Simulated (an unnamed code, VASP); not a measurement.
**Cross-check of GeMoWC between VASP and the unnamed code**

Wanted: the spread between two codes on one cell, functional and k mesh. The cell is invented: As first built, before any earlier steps moved the atoms: it takes the MoWC2 structure with some of its atoms replaced by other elements, volume scaled by an estimate. It may not be a known or stable phase. The cell is taken from a series of runs on this material, whose earlier steps may have relaxed or scaled it; both programs get it as it stands.

Main program and level: unnamed code; plane waves, with VASP 6.6.1 beside it; single point at PBE.

### Step 1. Starting point

Symmetry: Pmm2, No. 25, orthorhombic system. The conventional cell has a = 2.897 Å, b = 2.964 Å, c = 6.372 Å, α = 90.00°, β = 90.00°, γ = 90.00°. Nearest to W lie 2 C at 2.15 Å and 4 Ge at 2.72 Å. Mo has 4 C at 2.21 Å and 2 Ge at 2.68 Å nearest. Ge has 2 Mo at 2.68 Å and 4 W at 2.72 Å and 4 Ge at 2.90 to 2.96 Å nearest. C has 2 W at 2.15 Å and 4 Mo at 2.21 Å nearest. As first built, before any earlier steps moved the atoms: sites of the MoWC2 structure (space group 25) filled with other elements, volume scaled by an estimate. Farther neighbours are not listed.

Coordinates:

```xyz
4
Lattice="2.8971 0.0000 0.0000 0.0000 2.9640 0.0000 0.0000 0.0000 6.3718" Properties=species:S:1:pos:R:3 pbc="T T T"
W     1.4486    0.0000    4.7625
Mo    1.4486    1.4820    0.7486
Ge    0.0000    1.4820    3.0041
C     0.0000    0.0000    6.3521
```

### Step 2. VASP: single point, PBE

With cell and atoms fixed, the geometry can't cause a difference; cores, projectors, grids and the points listed under the comparison can.

Lines of VASP's logs that name or quote its potential files are left out.

Contents of INCAR:

```
SYSTEM = GeMoWC
PREC = Accurate
ENCUT = 520
EDIFF = 1E-06
NELM = 100
ISMEAR = -1
SIGMA = 0.05
LREAL = .FALSE.
ALGO = Normal
GGA = PE
NBANDS = 25
LASPH = .TRUE.
LORBIT = 11
LWAVE = .FALSE.
LCHARG = .FALSE.
KPAR = 2
ISIF = 2
```

Contents of POSCAR:

```
GeMoWC
1.0
    2.8971411168      0.0000000000      0.0000000000
    0.0000000000      2.9640170783      0.0000000000
    0.0000000000      0.0000000000      6.3717863953
W Mo Ge C
1 1 1 1
Direct
    0.5000000000      0.0000000000      0.7474401814
    0.5000000000      0.5000000000      0.1174822037
    0.0000000000      0.5000000000      0.4714679386
    0.0000000000      0.0000000000      0.9969116663
```

Contents of KPOINTS:

```
Automatic mesh
0
Gamma
7 7 3
0 0 0
```

Potentials, in the order of the species: W, Mo_sv, Ge_d and C (PBE family, release 64).

Run with:

```
> mpirun -np 2 vasp_std
```

Numbers of over 12 decimals in the logs are rounded to 6 here.

The program printed:

```text
[banner, memory and clock lines left out]
running    2 mpi-ranks, on    1 nodes
 distrk:  each k-point on    1 cores,    2 groups
 distr:  one band on    1 cores,    1 groups

 POSCAR found type information on POSCAR W MoGeC
 POSCAR found :  4 types and       4 ions
 LDA part: xc-table for (Slater+PW92), standard interpolation
 POSCAR, INCAR and KPOINTS ok, starting setup
 FFT: planning ... GRIDC
 FFT: planning ... GRID_SOFT
 FFT: planning ... GRID
 WAVECAR not read
 entering main loop
       N       E                     dE             d eps       ncg     rms          rms(c)
DAV:   1     0.339613961169E+03    0.33961E+03   -0.20491E+04  1971   0.320E+03
DAV:   2    -0.168765471913E+01   -0.34130E+03   -0.33175E+03  1675   0.718E+02
DAV:   3    -0.394764800918E+02   -0.37789E+02   -0.36862E+02  1962   0.153E+02
DAV:   4    -0.410369280784E+02   -0.15604E+01   -0.15467E+01  1925   0.322E+01
DAV:   5    -0.410774930405E+02   -0.40565E-01   -0.40520E-01  2189   0.528E+00    0.342E+01
DAV:   6    -0.371882050327E+02    0.38893E+01   -0.21071E+01  1939   0.230E+01    0.105E+01
DAV:   7    -0.370619433658E+02    0.12626E+00   -0.21883E+00  1981   0.923E+00    0.628E+00
DAV:   8    -0.372316072373E+02   -0.16966E+00   -0.30476E+00  2106   0.640E+00    0.437E+00
DAV:   9    -0.369775591144E+02    0.25405E+00   -0.13447E+00  2116   0.427E+00    0.528E-01
DAV:  10    -0.369710761051E+02    0.64830E-02   -0.46436E-02  2110   0.120E+00    0.266E-01
DAV:  11    -0.369707619799E+02    0.31413E-03   -0.53331E-03  2143   0.414E-01    0.175E-01
DAV:  12    -0.369707097793E+02    0.52201E-04   -0.66516E-04  2005   0.175E-01    0.578E-02
DAV:  13    -0.369706991937E+02    0.10586E-04   -0.46582E-05  1993   0.471E-02    0.203E-02
DAV:  14    -0.369706991639E+02    0.29798E-07   -0.68755E-06  1815   0.145E-02
   1 F= -.36970699E+02 E0= -.36961190E+02  d E =-.190180E-01
```

Parts of OUTCAR (step 2):

```text
ion  position               nearest neighbor table
   1  0.500  0.000  0.747-   4 2.15   4 2.15   3 2.72   3 2.72   3 2.72   3 2.72   2 2.78   2 2.78

  LATTYP: Found a simple orthorhombic cell.
 ALAT       =     2.8971411168
 B/A-ratio  =     1.0230834325
 C/A-ratio  =     2.1993358758

 Subroutine GETGRP returns: Found  4 space group operations
 (whereof  4 operations were pure point group operations)

The static configuration has the point symmetry C_2v.

 Found     32 irreducible k-points:

   k-points           NKPTS =     32   k-points in BZ     NKDIM =     32   number of bands    NBANDS=     25

   dimension x,y,z NGX =    24 NGY =   24 NGZ =   48
   dimension x,y,z NGXF=    48 NGYF=   48 NGZF=   96

   ENCUT  =  520.0 eV  38.22 Ry    6.18 a.u.   5.39  5.51 11.85*2*pi/ulx,y,z

   NELECT =      38.0000    total number of electrons

 k-points in reciprocal lattice and weights: Automatic mesh
   0.00000000  0.00000000  0.00000000       0.007
   0.14285714  0.00000000  0.00000000       0.014
   0.28571429  0.00000000  0.00000000       0.014
   0.42857143  0.00000000  0.00000000       0.014
   0.00000000  0.14285714  0.00000000       0.014
   0.14285714  0.14285714  0.00000000       0.027
   0.28571429  0.14285714  0.00000000       0.027
   0.42857143  0.14285714  0.00000000       0.027
   0.00000000  0.28571429  0.00000000       0.014
[...]
0.28571429  0.42857143  0.33333333       0.054
   0.42857143  0.42857143  0.33333333       0.054

 average (electrostatic) potential at core
       1 -36.6072       2 -72.6211       3 -70.0297       4 -45.8286

 E-fermi :   9.1582

 k-point     1 :       0.0000    0.0000    0.0000
  band No.  band energies     occupation
    ...
     14       5.4542      2.00000
     15       6.0090      2.00000
     16       6.1359      2.00000
     17       6.3907      2.00000
     18       8.2031      2.00000
     19      10.5665      0.00000
     20      10.6368      0.00000
     21      10.7819      0.00000
     22      11.9190      0.00000
     23      11.9208      0.00000
    ...

 k-point     2 :       0.1429    0.0000    0.0000
  band No.  band energies     occupation
    ...
     15       5.8629      2.00000
     16       6.3483      2.00000
     17       6.8452      2.00000
     18       8.3337      2.00000
     19       9.0982      1.53727
     20      10.2609      0.00000
     21      10.9690      0.00000
     22      11.0187      0.00000
     23      11.5242      0.00000
     24      13.2694      0.00000
    ...

 k-point     3 :       0.2857    0.0000    0.0000
  band No.  band energies     occupation
    ...
     15       5.9371      2.00000
     16       6.1049      2.00000
     17       7.2645      2.00000
     18       8.4874      2.00000
     19       8.6196      1.99996
     20       9.8091      0.00000
     21       9.9616      0.00000
     22      10.6774      0.00000
     23      11.6258      0.00000
     24      12.1000      0.00000
    ...

  Total       -0.0130081      0.0003887     -0.0125411      0.0000000      0.0000000      0.0000000
  in kB       -0.3809007      0.0113825     -0.3672266      0.0000000      0.0000000      0.0000000
  external PRESSURE =      -0.2455816 kB  Pullay stress =       0.0000000 kB

  energy-cutoff  :      520.00
  volume of cell :       54.72
      direct lattice vectors                 reciprocal lattice vectors
     2.897141117  0.000000000  0.000000000     0.345167860  0.000000000  0.000000000
     0.000000000  2.964017078  0.000000000     0.000000000  0.337379972  0.000000000
     0.000000000  0.000000000  6.371786395     0.000000000  0.000000000  0.156941859

 POSITION                                       TOTAL-FORCE (eV/Angst)
 -----------------------------------------------------------------------------------
      1.44857      0.00000      4.76253         0.000000      0.000000     -0.001580
      1.44857      1.48201      0.74857         0.000000      0.000000      0.005141
      0.00000      1.48201      3.00409         0.000000      0.000000     -0.010494
      0.00000      0.00000      6.35211         0.000000      0.000000      0.006932
 -----------------------------------------------------------------------------------
    total drift:                                0.000000     -0.000000     -0.000934

  FREE ENERGIE OF THE ION-ELECTRON SYSTEM (eV)
  ---------------------------------------------------
  free  energy   TOTEN  =       -36.9706991639 eV

  energy  without entropy=      -36.9516811767  energy(sigma->0) =      -36.96119017

 total charge
# of ion       s       p       d       tot
------------------------------------------
    1        0.608   0.674   4.261   5.543
    2        2.305   6.218   4.000  12.523
    3        1.122   1.249  10.072  12.443
    4        0.869   1.510   0.000   2.380
--------------------------------------------------
tot          4.904   9.651  18.333  32.888

[... 3 further parts left out ...]
```

The k-mesh is coarse for a metal. The data set W keeps the semicore shell frozen, which is cheaper and a little less accurate.

### Step 3. The unnamed code: single point, PBE

The unnamed code runs on its default PAW (the set named soft_2) files.

The same cell, functional, mesh and smearing now go to the unnamed code, which takes its cutoff from its data sets.

Contents of input.yaml:

```yaml
crystal:
  lattice:
    - [2.8971411168, 0.0, 0.0]
    - [0.0, 2.9640170783, 0.0]
    - [0.0, 0.0, 6.3717863953]
  atoms:
    - { symbol: W, position: [0.5, 0.0, 0.7474401814] }
    - { symbol: Mo, position: [0.5, 0.5, 0.1174822037] }
    - { symbol: Ge, position: [0.0, 0.5, 0.4714679386] }
    - { symbol: C, position: [0.0, 0.0, 0.9969116663] }
hamiltonian:
  xc: pbe
  pseudopotentials: { kind: paw }
kpoints:
  mp_grid: { grid: [7, 7, 3] }
scf:
  occupations: { method: fermi_dirac, width: 0.05 }
  n_extra_bands: 5
output:
  forces: true
  stress: true
  eigenvalues: true
```

Run with:

```
> dft run input.yaml --threads 2 --pin off --max-ram 4608MiB --backend cpu --events-out ev --progress --plain --runs-dir out
```

The program printed:

```text
scf.n_extra_bands = 5 over 23 filled bands (N_el = 46.0): the run solves 28 bands
Engine: dft, aarch64-unknown-linux-gnu
Pseudopotentials: kind: paw
Pseudopotential: W, paw, valence charge 14, recommended cutoff 420 eV (normal), W.paw
Pseudopotential: Mo, paw, valence charge 14, recommended cutoff 420 eV (normal), Mo.paw
Pseudopotential: Ge, paw, valence charge 14, recommended cutoff 420 eV (normal), Ge.paw
Pseudopotential: C, paw, valence charge 4, recommended cutoff 420 eV (normal), C.paw
Functional definition: PBE
  parameter kappa = 0.804
  parameter beta = 0.066725
  exchange = pbe_x(kappa = kappa, mu = beta*pi^2/3)
  correlation = pbe_c(beta = beta)
Crystal: 4 atoms, lattice volume = 54.716 Å³
Basis set: ecut = 420 eV, 1061 PW (Γ), exchange–correlation on 40×40×90 points (8 copies of the dense FFT grid, shifted against one another)
Bands: 28, of which v1, the nominal top of the filled ones, is band 23 counted from 1 (22 counted from 0)
Symmetry: 4 space group operations
Space group: Pmm2 (ITA 25), of the structure as read, at distance tolerance 3.8e-5 Å
k-points: 32 of 147 (time reversal used)
Non-local potential: W, projectors of the file, l = 0: 3, l = 1: 2, l = 2: 2, l = 3: 1
Non-local potential: Mo, projectors of the file, l = 0: 3, l = 1: 2, l = 2: 2, l = 3: 1
Non-local potential: Ge, projectors of the file, l = 0: 2, l = 1: 2, l = 2: 3, l = 3: 1
Non-local potential: C, projectors of the file, l = 0: 2, l = 1: 2, l = 2: 1
PAW form: soft (Blöchl's): semilocal exchange-correlation on the pseudo side does not see the compensation charge
PAW one-centre angular grid: W, 590 points (default); XC on 64 Gauss nodes
PAW one-centre angular grid: Mo, 590 points (default); XC on 64 Gauss nodes
PAW one-centre angular grid: Ge, 590 points (default); XC on 64 Gauss nodes
PAW one-centre angular grid: C, 110 points (default); XC on 64 Gauss nodes
Initial density: superposition of atomic densities (neutral atoms: chi_scale 0, normalization atom), corrected by the library's trained network
Initial wavefunctions: pseudopotential atomic-orbital guess
Functional: x = pbe(κ = 0.804, μ = 0.219515), c = pbe(β = 0.066725)
SCF iter   1: F=—  HF=-19886.058795 eV  |F-HF|=—  |Δ(HF+E_count)|=         —  Δρ=9.34e-3  dr2=2.94e-2  ethr=1.77e-3  ⟨swp⟩=5.7  Hψ=4002  notcnv=0
preconditioner: auto → Kerker (q_TF=auto, 2.651 Å⁻¹)  [metal: Δε(μ)=0.042 eV  Ē_g=13.475 eV  σ=0.050 eV  W_gap=0.20  n_scr=16 (ndim 8)  ℏωp=27.5 eV  f_vac=0.000  D(μ)=2.36/eV (n_scr^D=16)]
SCF iter   2: F=—  HF=-19886.058419 eV  |F-HF|=—  |Δ(HF+E_count)|=   3.76e-4  Δρ=5.26e-3  dr2=9.41e-3  ethr=6.39e-5  ⟨swp⟩=1.0  Hψ=1152  notcnv=0
SCF iter   3: F=—  HF=-19886.058723 eV  |F-HF|=—  |Δ(HF+E_count)|=   3.04e-4  Δρ=6.62e-4  dr2=1.98e-4  ethr=2.05e-5  ⟨swp⟩=2.3  Hψ=1425  notcnv=0
SCF iter   4: F=—  HF=-19886.058735 eV  |F-HF|=—  |Δ(HF+E_count)|=   1.16e-5  Δρ=2.11e-4  dr2=1.51e-5  ethr=4.31e-7  ⟨swp⟩=2.0  Hψ=1359  notcnv=0
SCF iter   5: F=—  HF=-19886.058774 eV  |F-HF|=—  |Δ(HF+E_count)|=   3.89e-5  Δρ=8.74e-5  dr2=3.33e-6  ethr=3.29e-8  ⟨swp⟩=2.0  Hψ=1332  notcnv=0
SCF iter   6: F=—  HF=-19886.058774 eV  |F-HF|=—  |Δ(HF+E_count)|=   2.23e-7  Δρ=2.04e-5  dr2=2.11e-7  ethr=7.24e-9  ⟨swp⟩=2.8  Hψ=1386  notcnv=0
SCF iter   7: F=-19886.058774 eV  HF=-19886.058774 eV  |F-HF|=1.10e-9  |Δ(HF+E_count)|=   1.73e-8  Δρ=5.22e-6  dr2=1.71e-8  ethr=2.17e-10  ⟨swp⟩=4.5  Hψ=2885  notcnv=0
SCF 1 converged in 7 iterations: F = -19886.058774 eV  dr2 = 1.71e-8
  greatest PAW one-centre occupation: 1.000 electrons in one spin orbital (limit 2), on the W atom at site 0 (counted from 0), in its partial waves of l = 0
SCF converged after 7 iterations
Free energy (F): -19886.058774 eV
Harris-Foulkes:  -19886.058774 eV  (|F-HF|=1.10e-9)
Internal energy: -19886.039884 eV  (E = F + TS)
E sigma→0 (E₀):  -19886.049329 eV
Entropy (-TS):   -0.018890 eV (-4.723 meV/atom)
Fermi energy:    17.744220 eV
--- Per-component energies (eV) ---
  E_band       = -233.457246
  E_kinetic    = 1093.115715
  E_local      = -3653.749435  (includes V_loc(G=0)·N_el)
  E_nonlocal   = 588.776751
  E_hartree    = 1460.212944
  E_xc         = -574.995191
  E_vxc        = -593.410132  (∫ρ·V_xc dr)
  E_paw        = -13882.850357  (= ΣΔE_a)
  E_vpaw       = -588.613226  (= ΣTr[D̂ρ^β])
  E_aug_tail   = 0.000299  (compensation charges beyond the density's cutoff)
  E_ewald      = -4916.550610
  E_smearing   = -0.018890  (= −TS)
  E_closure    = -0.000000  (closes the sum)
  Σ components = -19886.058774   (vs F -19886.058774, Δ=0.00e0)
--- Forces (eV/Å), atoms counted from 1 ---
  atom   1  W      0.00000000     0.00000000     0.03855773
  atom   2  Mo     0.00000000     0.00000000     0.04407265
  atom   3  Ge     0.00000000     0.00000000    -0.06616715
  atom   4  C      0.00000000     0.00000000    -0.01642743
  max |Σ_I F_I| component: 3.58e-5 eV/Å
--- Stress (GPa, compression-positive) ---
        0.209905       0.000000       0.000000
        0.000000       0.342099       0.000000
        0.000000       0.000000       0.169713
  P = ⅓ Tr σ = 0.2406 GPa (2.406 kbar)
--- Band table (eV; the first three rows and the last of 32) ---
  k-point 0: bands = [... 19 lower, 14.7201, 14.9670, 16.7905, 19.1528, 19.2190, 19.3708, 20.5015, 20.5324, ... 1 higher]
  k-point 1: bands = [... 19 lower, 15.0265, 15.0472, 16.6594, 18.6458, 18.7760, 19.2207, 20.5298, 20.7004, ... 1 higher]
  k-point 2: bands = [... 19 lower, 14.5688, 15.2457, 16.9744, 18.4253, 18.4865, 19.3187, 19.8859, 19.9599, ... 1 higher]
  k-point 31: bands = [... 19 lower, 14.6973, 15.3869, 16.7058, 17.7302, 19.3374, 19.6008, 19.9120, 21.1675, ... 1 higher]
```

Run time: 2.5 s. Hardware: 2 threads of Arm Neoverse V2, shared host; peak memory 0.34 GiB.

The run ends at a pressure of 0.24 GPa, with forces up to 0.066 eV/Å.

### Step 4. Differences

Known differences besides the PAW data sets themselves: the data sets hold 46 valence electrons in the unnamed code (default PAW (the set named soft_2) files) and 38 in VASP; the cutoff is 420 eV in the unnamed code and 520 eV in VASP. Total energies have different zeros and are not compared.

Both answers:

```csv
quantity,unnamed code,VASP,difference
pressure (GPa),0.24,-0.02,+0.27
```

At this near-relaxed geometry the largest component of a force difference is 56 meV/Å. The unnamed code's pressure holds a Pulay correction of 0.14 GPa; VASP's holds none.

### Step 5. What moves the difference

The difference is large enough to ask for its cause, so further runs change the set-up of one program at a time, as the table lists.

```csv
run,r.m.s. force difference (meV/Å)
as above,24
"VASP with the data sets W_sv_GW, Mo_sv_GW, Ge_d_GW and C_GW and a cutoff of 670 eV",2.5
"VASP with the data sets W, Mo_sv, Ge_h and C_h and a cutoff of 1190 eV",23
```

### Step 6. Summary of results

| Quantity | Value |
| --- | --- |
| r.m.s. force difference (single point, PBE) | 24 meV/Å |

The r.m.s. force difference is 24 meV/Å (single point, PBE), beyond the 12 meV/Å picked in this series as the mark of a large difference. For single point, PBE: with VASP with the data sets W_sv_GW, Mo_sv_GW, Ge_d_GW and C_GW and a cutoff of 670 eV the r.m.s. force difference shrinks in size, from 24 to 2.5 meV/Å. How closely two codes agree says nothing of how well the functional describes the real material.

[Lines on the potential files, build, host, timing and source positions are cut from VASP's logs without a mark.]

[Logs are printed without paths, hosts, clocks, repeated set-up lines and the standing remarks that a program may print on its own settings, such as how far it seeks lower states.]

[Hosts, paths, dates, database ids (printed as entryN), source tags and the programs' standing remarks are cut or masked in the printed files.]
